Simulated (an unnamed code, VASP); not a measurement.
# Cross-check of CaS (Oldhamite) between VASP and the unnamed code

Wanted: the spread between two codes on one cell, functional and k mesh. The cell is taken from a series of runs on this material, whose earlier steps may have relaxed, scaled, displaced or heated it; both programs get it as it stands.

Calculated with the unnamed code; plane waves, with VASP 6.6.1 beside it; PBE with D3(BJ).

## Step 1: The structure

Symmetry: Fm-3m, No. 225, cubic system. Conventional cell: a = 5.690 Å, b = 5.690 Å, c = 5.690 Å, α = 90.00°, β = 90.00°, γ = 90.00°. Ca has 6 S at 2.85 Å nearest. S has 6 Ca at 2.85 Å nearest. Farther neighbours and most contacts between anions are not listed.

As a file:

```cif
data_structure
_symmetry_space_group_name_H-M 'P 1'
_symmetry_Int_Tables_number 1
_cell_length_a 4.0236
_cell_length_b 4.0236
_cell_length_c 4.0236
_cell_angle_alpha 60.000
_cell_angle_beta 60.000
_cell_angle_gamma 60.000
_cell_volume 46.06
loop_
_atom_site_label
_atom_site_type_symbol
_atom_site_fract_x
_atom_site_fract_y
_atom_site_fract_z
_atom_site_occupancy
Ca1 Ca 0.00000 0.00000 0.00000 1
S2 S 0.50000 0.50000 0.50000 1
```

## Step 2: unnamed code: relaxation of cell and atoms, PBE with D3(BJ)

The unnamed code runs on its default PAW (the set named soft_2) files.

The relaxed volume is the usual yardstick between codes: in a stiff, nearly cubic crystal its relative difference is about their pressure difference at one cell divided by the bulk modulus.

File input.yaml:

```yaml
crystal:
  lattice:
    - [0.0, 2.84515, 2.84515]
    - [2.84515, 0.0, 2.84515]
    - [2.84515, 2.84515, 0.0]
  atoms:
    - { symbol: Ca, position: [0.0, 0.0, 0.0] }
    - { symbol: S, position: [0.5, 0.5, 0.5] }
kpoints:
  mp_grid: { grid: [8, 8, 8] }
hamiltonian:
  xc: pbe
  dispersion: d3bj
scf:
  occupations: { method: gaussian, width: 0.02 }
output:
  forces: true
  stress: true
  eigenvalues: true
relax:
  adjacent_minimum: "off"
  f_tol: 0.005
  max_steps: 60
  cell: { stress_tol: 0.03 }
```

Launch:

```sh
$ dft run input.yaml --threads 4 --pin off --max-ram 8192MiB --backend cpu --events-out ev --progress --plain --runs-dir out
```

Numbers of over 12 decimals in the logs are rounded to 6 here.

The log of the run:

```text
Engine: dft, x86_64-unknown-linux-gnu
Pseudopotentials: kind: paw
Pseudopotential: Ca, paw, valence charge 10, recommended cutoff 420 eV (normal), Ca.paw
Pseudopotential: S, paw, valence charge 6, recommended cutoff 420 eV (normal), S.paw
Functional definition: PBE
  parameter kappa = 0.804
  parameter beta = 0.066725
  exchange = pbe_x(kappa = kappa, mu = beta*pi^2/3)
  correlation = pbe_c(beta = beta)
Crystal: 2 atoms, lattice volume = 46.062 Å³
Basis set: ecut = 420 eV, 893 PW (Γ), exchange–correlation on 54×54×54 points (8 copies of the dense FFT grid, shifted against one another)
Bands: 12, of which v1, the nominal top of the filled ones, is band 8 counted from 1 (7 counted from 0)
Symmetry: 48 space group operations
Space group: Fm-3m (ITA 225), of the structure as read, at distance tolerance 3.6e-5 Å
k-points: 29 of 512
Non-local potential: Ca, projectors of the file, l = 0: 3, l = 1: 2, l = 2: 2
Non-local potential: S, projectors of the file, l = 0: 2, l = 1: 2, l = 2: 2
PAW form: soft (Blöchl's): semilocal exchange-correlation on the pseudo side does not see the compensation charge
PAW one-centre angular grid: Ca, 110 points (default); XC on 64 Gauss nodes
PAW one-centre angular grid: S, 110 points (default); XC on 64 Gauss nodes
Initial density: superposition of atomic densities (neutral atoms: chi_scale 0, normalization atom), corrected by the library's trained network
Initial wavefunctions: pseudopotential atomic-orbital guess
Functional: x = pbe(κ = 0.804, μ = 0.219515), c = pbe(β = 0.066725)
SCF iter   1: F=—  HF=-2723.932083 eV  |F-HF|=—  |Δ(HF+E_count)|=         —  Δρ=3.77e-4  dr2=4.05e-5  ethr=1.77e-3  ⟨swp⟩=7.7  Hψ=2497  notcnv=0
preconditioner: auto → none  [insulator: Δε(μ)=2.351 eV  Ē_g=16.323 eV  σ=0.020 eV  W_gap=1.00  n_scr=14 (ndim 8)  ℏωp=20.5 eV  f_vac=0.000  D(μ)=0.00/eV (n_scr^D=0)  ε∞_Penn≈2.6]
SCF iter   2: F=—  HF=-2723.932032 eV  |F-HF|=—  |Δ(HF+E_count)|=   5.12e-5  Δρ=2.94e-4  dr2=6.43e-5  ethr=2.53e-7  ⟨swp⟩=3.0  Hψ=927  notcnv=0
SCF iter   3: F=—  HF=-2723.932031 eV  |F-HF|=—  |Δ(HF+E_count)|=   9.23e-7  Δρ=9.20e-5  dr2=1.56e-6  ethr=2.53e-7  ⟨swp⟩=2.8  Hψ=573  notcnv=0
SCF iter   4: F=—  HF=-2723.932042 eV  |F-HF|=—  |Δ(HF+E_count)|=   1.08e-5  Δρ=4.37e-5  dr2=4.78e-7  ethr=9.77e-9  ⟨swp⟩=2.6  Hψ=551  notcnv=0
iter 5 did not close the SCF: its close was put off for the readings that it lacked (scf_convergence_deferred on its scf_iter line)
SCF iter   5: F=-2723.932044 eV  HF=-2723.932044 eV  |F-HF|=4.19e-8  |Δ(HF+E_count)|=   2.59e-6  Δρ=1.05e-5  dr2=7.32e-8  ethr=2.98e-9  ⟨swp⟩=3.0  Hψ=559  notcnv=0
SCF iter   6: F=-2723.932044 eV  HF=-2723.932044 eV  |F-HF|=6.24e-9  |Δ(HF+E_count)|=   1.23e-9  Δρ=3.48e-6  dr2=8.59e-9  ethr=4.57e-10  ⟨swp⟩=2.4  Hψ=1135  notcnv=0
SCF 1 converged in 6 iterations: F = -2723.932044 eV  dr2 = 8.59e-9
  greatest PAW one-centre occupation: 0.995 electrons in one spin orbital (limit 2), on the Ca atom at site 0 (counted from 0), in its partial waves of l = 0
relax step   1: F+E_penalty+E_count = -2723.93204414 eV  Δ(F+E_penalty+E_count) = +0.000e0 eV  max|allowed force component| = 5.982e-30 eV/Å  Δτ_max = 0.0000 Å  P = -1.741 GPa  Ω = 46.062 Å³  (6 SCF iters, dr2 threshold 1.00e-7 eV, accepted)
[...]
relax step   2: F+E_penalty+E_count = -2723.93732774 eV  Δ(F+E_penalty+E_count) = -5.284e-3 eV  max|allowed force component| = 1.341e-29 eV/Å  Δτ_max = 0.0000 Å  P = +1.048 GPa  Ω = 43.984 Å³  energy of the carried Pulay correction = +7.088e-5 eV  (5 SCF iters, dr2 threshold 2.00e-7 eV, accepted)
[...]
relax step   3: F+E_penalty+E_count = -2723.93962984 eV  Δ(F+E_penalty+E_count) = -2.302e-3 eV  max|allowed force component| = 2.498e-30 eV/Å  Δτ_max = 0.0000 Å  P = -0.048 GPa  Ω = 44.742 Å³  energy of the carried Pulay correction = +4.463e-5 eV  (5 SCF iters, dr2 threshold 2.00e-7 eV, accepted)
[...]
relax step   4: F+E_penalty+E_count = -2723.93963613 eV  Δ(F+E_penalty+E_count) = -6.296e-6 eV  max|allowed force component| = 1.212e-30 eV/Å  Δτ_max = 0.0000 Å  P = -0.001 GPa  Ω = 44.709 Å³  energy of the carried Pulay correction = +4.579e-5 eV  (4 SCF iters, dr2 threshold 5.73e-9 eV, accepted)
[...]
relax step   5: F+E_penalty+E_count = -2723.93959213 eV  Δ(F+E_penalty+E_count) = +4.401e-5 eV  max|allowed force component| = 1.906e-30 eV/Å  Δτ_max = 0.0000 Å  P = -0.001 GPa  Ω = 44.709 Å³  stress off target by 1.40e-3 GPa  SCF on the basis re-selected at this cell (its energy is not comparable with the rows above)  (7 SCF iters)
basis re-selected at this cell: Δ(F+E_penalty+E_count) = +4.401e-5 eV, ΔP = -0.000 GPa vs the last step (what re-selecting the basis moved, of the pressure what is left beyond the Pulay correction that the steps carried, after the strain that the cell walked since its last selection, with what the two solves' SCF thresholds leave and, on support functions, any second-order correction that the steps lacked; it is no m [...]
SCF converged after 7 iterations
Free energy (F): -2723.939592 eV
Harris-Foulkes:  -2723.939592 eV  (|F-HF|=4.55e-13)
Internal energy: -2723.939592 eV  (E = F + TS)
E sigma→0 (E₀):  -2723.939592 eV
Fermi energy:    7.452136 eV
--- Per-component energies (eV) ---
  E_band       = -128.855071
  E_kinetic    = 387.568946
  E_local      = -809.682567  (includes V_loc(G=0)·N_el)
  E_nonlocal   = 91.784763
  E_hartree    = 266.166383
  E_xc         = -236.411260
  E_vxc        = -261.348425  (∫ρ·V_xc dr)
  E_paw        = -1458.725796  (= ΣΔE_a)
  E_vpaw       = -69.510555  (= ΣTr[D̂ρ^β])
  E_aug_tail   = -0.000005  (compensation charges beyond the density's cutoff)
  E_ewald      = -963.948113
  E_disp       = -0.691943  (pairwise vdW)
  E_smearing   = -0.000000  (= −TS)
  E_closure    = -0.000000  (closes the sum)
  Σ components = -2723.939592   (vs F -2723.939592, Δ=0.00e0)
--- Forces (eV/Å), atoms counted from 1 ---
  atom   1  Ca    -0.00000000     0.00000000    -0.00000000
  atom   2  S      0.00000000    -0.00000000     0.00000000
  max |Σ_I F_I| component: 2.86e-30 eV/Å
--- Stress (GPa, compression-positive) ---
       -0.001395      -0.000000      -0.000000
       -0.000000      -0.001395      -0.000000
       -0.000000      -0.000000      -0.001395
  P = ⅓ Tr σ = -0.0014 GPa (-0.014 kbar)
--- Band table (eV; the first three rows and the last of 29) ---
  k-point 0: bands = [... 4 lower, -5.1190, 6.3090, 6.3090, 6.3090, 10.4659, 10.4659, 10.4659, 10.6695]
  k-point 1: bands = [... 4 lower, -5.0028, 5.6306, 6.0695, 6.0695, 10.4873, 10.7038, 10.7038, 11.4295]
  k-point 2: bands = [... 4 lower, -4.7076, 4.4283, 5.6020, 5.6020, 10.6213, 11.3073, 11.3073, 12.5782]
  k-point 28: bands = [... 4 lower, -4.3307, 4.4695, 4.4695, 4.6976, 11.1667, 11.1667, 12.4004, 12.8691]
--- Relaxed structure (4 steps of the walk, 4 accepted, 1 SCFs on fresh bases) ---
  F+E_penalty+E_count = -2723.93959213 eV   max|allowed force component| = 1.906e-30 eV/Å   (the final SCF, on the basis selected at the relaxed cell)
  cell:  # Å, volume = 44.7088 Å³
    - [0, 2.817005, 2.817005]
    - [2.817005, 0, 2.817005]
    - [2.817005, 2.817005, 0]
  atoms:
    - { symbol: Ca, position: [0, 0, 0] }
    - { symbol: S, position: [0.5, 0.5, 0.5] }
```

The job ended after 1.4 s (4 threads of Intel Xeon Platinum 8488C (Sapphire Rapids), shared host; peak memory 0.38 GiB).

## Step 3: VASP: relaxation of cell and atoms, PBE with D3(BJ)

The same cell, functional, mesh and smearing now go to VASP, with its own data sets.

Lines of VASP's logs that name or quote its potential files are left out.

File INCAR:

```
PREC     = Accurate       # precision mode
ENCUT    = 600            # plane-wave cutoff, eV
EDIFF    = 1E-7           # SCF threshold, eV
ISMEAR   = 0              # smearing method
SIGMA    = 0.02           # smearing width, eV
LREAL    = False          # projectors in reciprocal space
LASPH    = True           # aspherical terms in the spheres
NELM     = 80             # most SCF steps
ALGO     = Normal         # electronic algorithm
ISIF     = 3              # what is computed and relaxed
LWAVE    = False          # write WAVECAR
LCHARG   = False          # write CHGCAR
GGA      = PE             # functional
IVDW     = 12             # dispersion correction
IBRION   = 2              # ionic algorithm
NSW      = 80             # ionic steps
EDIFFG   = -0.005         # ionic threshold
```

File POSCAR:

```
CaS
1.0
    0.0000000000      2.8451500000      2.8451500000
    2.8451500000      0.0000000000      2.8451500000
    2.8451500000      2.8451500000      0.0000000000
Ca S
1 1
Direct
    0.0000000000      0.0000000000      0.0000000000
    0.5000000000      0.5000000000      0.5000000000
```

File KPOINTS:

```
regular mesh
0
Gamma
  8 8 8
```

PAW data sets: Ca_sv and S (PBE family, release 64).

Launch:

```sh
$ mpirun -np 1 vasp_std > vasp.out
```

The log of the run:

```text
[banner, memory and clock lines left out]
POSCAR found type information on POSCAR CaS
 POSCAR found :  2 types and       2 ions
 LDA part: xc-table for (Slater+PW92), standard interpolation
 POSCAR, INCAR and KPOINTS ok, starting setup
 FFT: planning ... GRIDC
 FFT: planning ... GRID_SOFT
 FFT: planning ... GRID
 WAVECAR not read
 entering main loop
N       E                     dE             d eps       ncg     rms          rms(c)
DAV:   1     0.120050516924E+03    0.12005E+03   -0.84962E+03   696   0.139E+03
DAV:   2    -0.407055961542E+01   -0.12412E+03   -0.11861E+03   768   0.306E+02
DAV:   3    -0.102779481926E+02   -0.62074E+01   -0.61569E+01   924   0.638E+01
DAV:   4    -0.106166997544E+02   -0.33875E+00   -0.33834E+00  1216   0.134E+01
DAV:   5    -0.106193663463E+02   -0.26666E-02   -0.26663E-02   888   0.119E+00    0.504E+00
DAV:   6    -0.103641961440E+02    0.25517E+00   -0.63418E-01   852   0.405E+00    0.349E+00
DAV:   7    -0.103575610709E+02    0.66351E-02   -0.15186E-01  1092   0.250E+00    0.175E+00
DAV:   8    -0.103636070409E+02   -0.60460E-02   -0.22090E-02   844   0.139E+00    0.161E-01
DAV:   9    -0.103636139476E+02   -0.69067E-05   -0.19482E-03   912   0.386E-01    0.101E-01
DAV:  10    -0.103638917944E+02   -0.27785E-03   -0.54793E-04  1004   0.195E-01    0.301E-02
DAV:  11    -0.103639237094E+02   -0.31915E-04   -0.14664E-04   908   0.121E-01    0.209E-02
DAV:  12    -0.103639224369E+02    0.12726E-05   -0.11361E-05   896   0.255E-02    0.499E-03
DAV:  13    -0.103639222850E+02    0.15189E-06   -0.62178E-07   948   0.700E-03    0.607E-04
DAV:  14    -0.103639222270E+02    0.57925E-07   -0.87054E-08   644   0.291E-03
   1 F= -.11034775E+02 E0= -.11034775E+02  d E =-.110348E+02
       N       E                     dE             d eps       ncg     rms          rms(c)
DAV:   1    -0.104372624025E+02   -0.73340E-01   -0.25837E+00   748   0.173E+01    0.210E+00
DAV:   2    -0.103662710417E+02    0.70991E-01   -0.18091E-01   772   0.446E+00    0.907E-01
DAV:   3    -0.103452274963E+02    0.21044E-01   -0.87906E-02  1204   0.275E+00    0.432E-01
DAV:   4    -0.103460948225E+02   -0.86733E-03   -0.20540E-03   880   0.528E-01    0.244E-01
DAV:   5    -0.103469066293E+02   -0.81181E-03   -0.31275E-03  1128   0.194E-01    0.463E-02
DAV:   6    -0.103468698204E+02    0.36809E-04   -0.47747E-05   980   0.534E-02    0.287E-02
DAV:   7    -0.103468634264E+02    0.63940E-05   -0.76530E-05  1112   0.539E-02    0.231E-02
DAV:   8    -0.103468584909E+02    0.49355E-05   -0.84712E-06  1240   0.249E-02    0.597E-03
DAV:   9    -0.103468578425E+02    0.64840E-06   -0.42569E-07   868   0.789E-03    0.185E-03
DAV:  10    -0.103468576031E+02    0.23946E-06   -0.24100E-08   536   0.173E-03    0.957E-04
DAV:  11    -0.103468574606E+02    0.14252E-06   -0.14252E-08   472   0.161E-03    0.219E-04
DAV:  12    -0.103468574797E+02   -0.19182E-07   -0.43745E-09   496   0.611E-04
   2 F= -.11040373E+02 E0= -.11040373E+02  d E =-.559742E-02
       N       E                     dE             d eps       ncg     rms          rms(c)
DAV:   1    -0.103543681862E+02   -0.75107E-02   -0.87171E-02   752   0.323E+00    0.369E-01
DAV:   2    -0.103520945688E+02    0.22736E-02   -0.62453E-03   836   0.805E-01    0.170E-01
DAV:   3    -0.103513591459E+02    0.73542E-03   -0.31651E-03  1172   0.520E-01    0.744E-02
DAV:   4    -0.103513790228E+02   -0.19877E-04   -0.79939E-05   872   0.107E-01    0.443E-02
DAV:   5    -0.103513920060E+02   -0.12983E-04   -0.10119E-04  1132   0.362E-02    0.786E-03
DAV:   6    -0.103513927011E+02   -0.69508E-06   -0.22268E-06  1140   0.879E-03    0.404E-03
DAV:   7    -0.103513928955E+02   -0.19436E-06   -0.12923E-06  1140   0.531E-03    0.220E-03
DAV:   8    -0.103513926034E+02    0.29208E-06   -0.48092E-08   536   0.169E-03    0.133E-03
DAV:   9    -0.103513926810E+02   -0.77597E-07   -0.46797E-08   472   0.197E-03
   3 F= -.11040681E+02 E0= -.11040681E+02  d E =-.590596E-02
[... lines that VASP prints between these steps are left out, but for these:]
 reached required accuracy - stopping structural energy minimisation
```

From OUTCAR (step 3):

```text
 ion  position               nearest neighbor table
   1  0.000  0.000  0.000-   2 2.85   2 2.85   2 2.85   2 2.85   2 2.85   2 2.85
   2  0.500  0.500  0.500-   1 2.85   1 2.85   1 2.85   1 2.85   1 2.85   1 2.85

----------------------------------------------------------------------------------------

  volume of cell :      46.0623

  direct lattice vectors                    reciprocal lattice vectors
     0.000000000  2.845150000  2.845150000    -0.175737659  0.175737659  0.175737659
     2.845150000  0.000000000  2.845150000     0.175737659 -0.175737659  0.175737659
     2.845150000  2.845150000  0.000000000     0.175737659  0.175737659 -0.175737659

 Following reciprocal coordinates:
            Coordinates               Weight
  0.000000  0.000000  0.000000      1.000000
  0.125000  0.000000  0.000000      8.000000
  0.250000  0.000000  0.000000      8.000000
  0.375000  0.000000  0.000000      8.000000
  0.500000  0.000000  0.000000      4.000000
  0.125000  0.125000  0.000000      6.000000
  0.250000  0.125000  0.000000     24.000000
  0.375000  0.125000  0.000000     24.000000
  0.500000  0.125000  0.000000     24.000000
 -0.375000  0.125000  0.000000     24.000000
 -0.250000  0.125000  0.000000     24.000000
 -0.125000  0.125000  0.000000     12.000000
  0.250000  0.250000  0.000000      6.000000
  0.375000  0.250000  0.000000     24.000000
  0.500000  0.250000  0.000000     24.000000
 -0.375000  0.250000  0.000000     24.000000
 -0.250000  0.250000  0.000000     12.000000
  0.375000  0.375000  0.000000      6.000000
[...]
2     -17.3218      2.00000
      3     -17.1752      2.00000
      4     -17.1672      2.00000
      5      -7.6452      2.00000
      6      -0.0521      2.00000
      7       1.5843      2.00000
      8       1.7713      2.00000
      9       7.8288      0.00000
     10       9.0710      0.00000
     11       9.3009      0.00000
     12       9.4939      0.00000

 k-point    10 :      -0.3750    0.1250    0.0000
  band No.  band energies     occupation
      1     -36.1493      2.00000
      2     -17.3138      2.00000
      3     -17.1796      2.00000
      4     -17.1613      2.00000
      5      -7.6811      2.00000
      6       0.0357      2.00000
      7       1.6616      2.00000
      8       1.7517      2.00000
      9       7.9572      0.00000
     10       8.7885      0.00000
     11       9.0648      0.00000
     12       9.6459      0.00000

 k-point    11 :      -0.2500    0.1250    0.0000
  band No.  band energies     occupation
      1     -36.1531      2.00000
      2     -17.2664      2.00000
      3     -17.1758      2.00000
      4     -17.1535      2.00000
      5      -7.9206      2.00000
      6       0.6510      2.00000
      7       1.9709      2.00000
      8       2.0062      2.00000
      9       7.4773      0.00000
     10       8.0253      0.00000
     11       8.6748      0.00000
     12       8.8250      0.00000

 k-point    12 :      -0.1250    0.1250    0.0000
  band No.  band energies     occupation
      1     -36.1578      2.00000
      2     -17.2088      2.00000
      3     -17.1633      2.00000
      4     -17.1483      2.00000
      5      -8.2034      2.00000
      6       1.5351      2.00000
      7       2.3522      2.00000
      8       2.4741      2.00000
      9       7.2496      0.00000
     10       7.4760      0.00000
     11       7.8619      0.00000
     12       7.9947      0.00000

 [... further k-points ...]

------------------------ aborting loop because EDIFF is reached ----------------------------------------

 Edisp (eV)   -0.68929

 E8    (eV) :    -0.3042

  FORCE on cell =-STRESS in cart. coord.  units (eV):
  Direction    XX          YY          ZZ          XY          YZ          ZX
  --------------------------------------------------------------------------------------
  augment     9.17995     9.17995     9.17995    -0.00000    -0.00000    -0.00000
  -------------------------------------------------------------------------------------
  Total       0.00108     0.00108     0.00108     0.00000    -0.00000     0.00000
  in kB       0.03855     0.03855     0.03855     0.00000    -0.00000     0.00000
  external pressure =        0.04 kB  Pullay stress =        0.00 kB

 VOLUME and BASIS-vectors are now :
 -----------------------------------------------------------------------------
  energy-cutoff  :      600.00
  volume of cell :       44.86
      direct lattice vectors                 reciprocal lattice vectors
     0.000000000  2.820266302  2.820266302    -0.177288223  0.177288223  0.177288223
     2.820266302  0.000000000  2.820266302     0.177288223 -0.177288223  0.177288223
     2.820266302  2.820266302  0.000000000     0.177288223  0.177288223 -0.177288223

 POSITION                                       TOTAL-FORCE (eV/Angst)
 -----------------------------------------------------------------------------------
      0.00000      0.00000      0.00000         0.000000      0.000000      0.000000
      2.82027      2.82027      2.82027         0.000000     -0.000000     -0.000000
 -----------------------------------------------------------------------------------
    total drift:                                0.000000     -0.000000     -0.000000

  FREE ENERGIE OF THE ION-ELECTRON SYSTEM (eV)
  ---------------------------------------------------
  free  energy   TOTEN  =       -11.0406811167 eV

  energy  without entropy=      -11.0406811167  energy(sigma->0) =      -11.04068112

 reached required accuracy - stopping structural energy minimisation

[... 12 further parts left out ...]
```

CONTCAR:

```
CaS
   1.00000000000000
     0.0000000000000000    2.8202663023382475    2.8202663023382475
     2.8202663023382475    0.0000000000000000    2.8202663023382475
     2.8202663023382475    2.8202663023382475    0.0000000000000000
  Ca              S
     1     1
Direct
     0.0000000000000000    0.0000000000000000    0.0000000000000000
     0.5000000000000000    0.5000000000000000    0.5000000000000000
```

## Step 4: Comparison

Known differences besides the potentials themselves: the cutoff is 420 eV in the unnamed code and 600 eV in VASP; the unnamed code adds a Pulay correction to the stress that steers its cell, VASP none. Total energies have different zeros and are not compared.

Compared:

```
                                         quantity  unnamed  VASP  difference
                                      volume (Å³)   44.71  44.86     -0.35 %
edge a after relaxation, in the typed setting (Å)   3.984  3.989     -0.12 %
```

## Step 5: Results

```yaml
difference_in_volume_relaxation_of_cell_and_atoms_pbe_with_d3_bj: -0.35 %
```

**Reading.** The difference in volume is -0.35 % (relaxation of cell and atoms, PBE with D3(BJ)), within the 1.2 % picked in this series as the mark of a large difference, as far as the stopping tolerances let one tell. How closely two codes agree says nothing of how well the functional describes the real material.

[Lines on the potential files, build, host, timing and source positions are cut from VASP's logs without a mark.]

[Logs are printed without paths, hosts, clocks, repeated set-up lines and the standing remarks that a program may print on its own settings, such as how far it seeks lower states.]

[Hosts, paths, dates, database ids (printed as entryN), source tags and the programs' standing remarks are cut or masked in the printed files.]

[VASP runs that did not converge can be left out without a line of their own.]
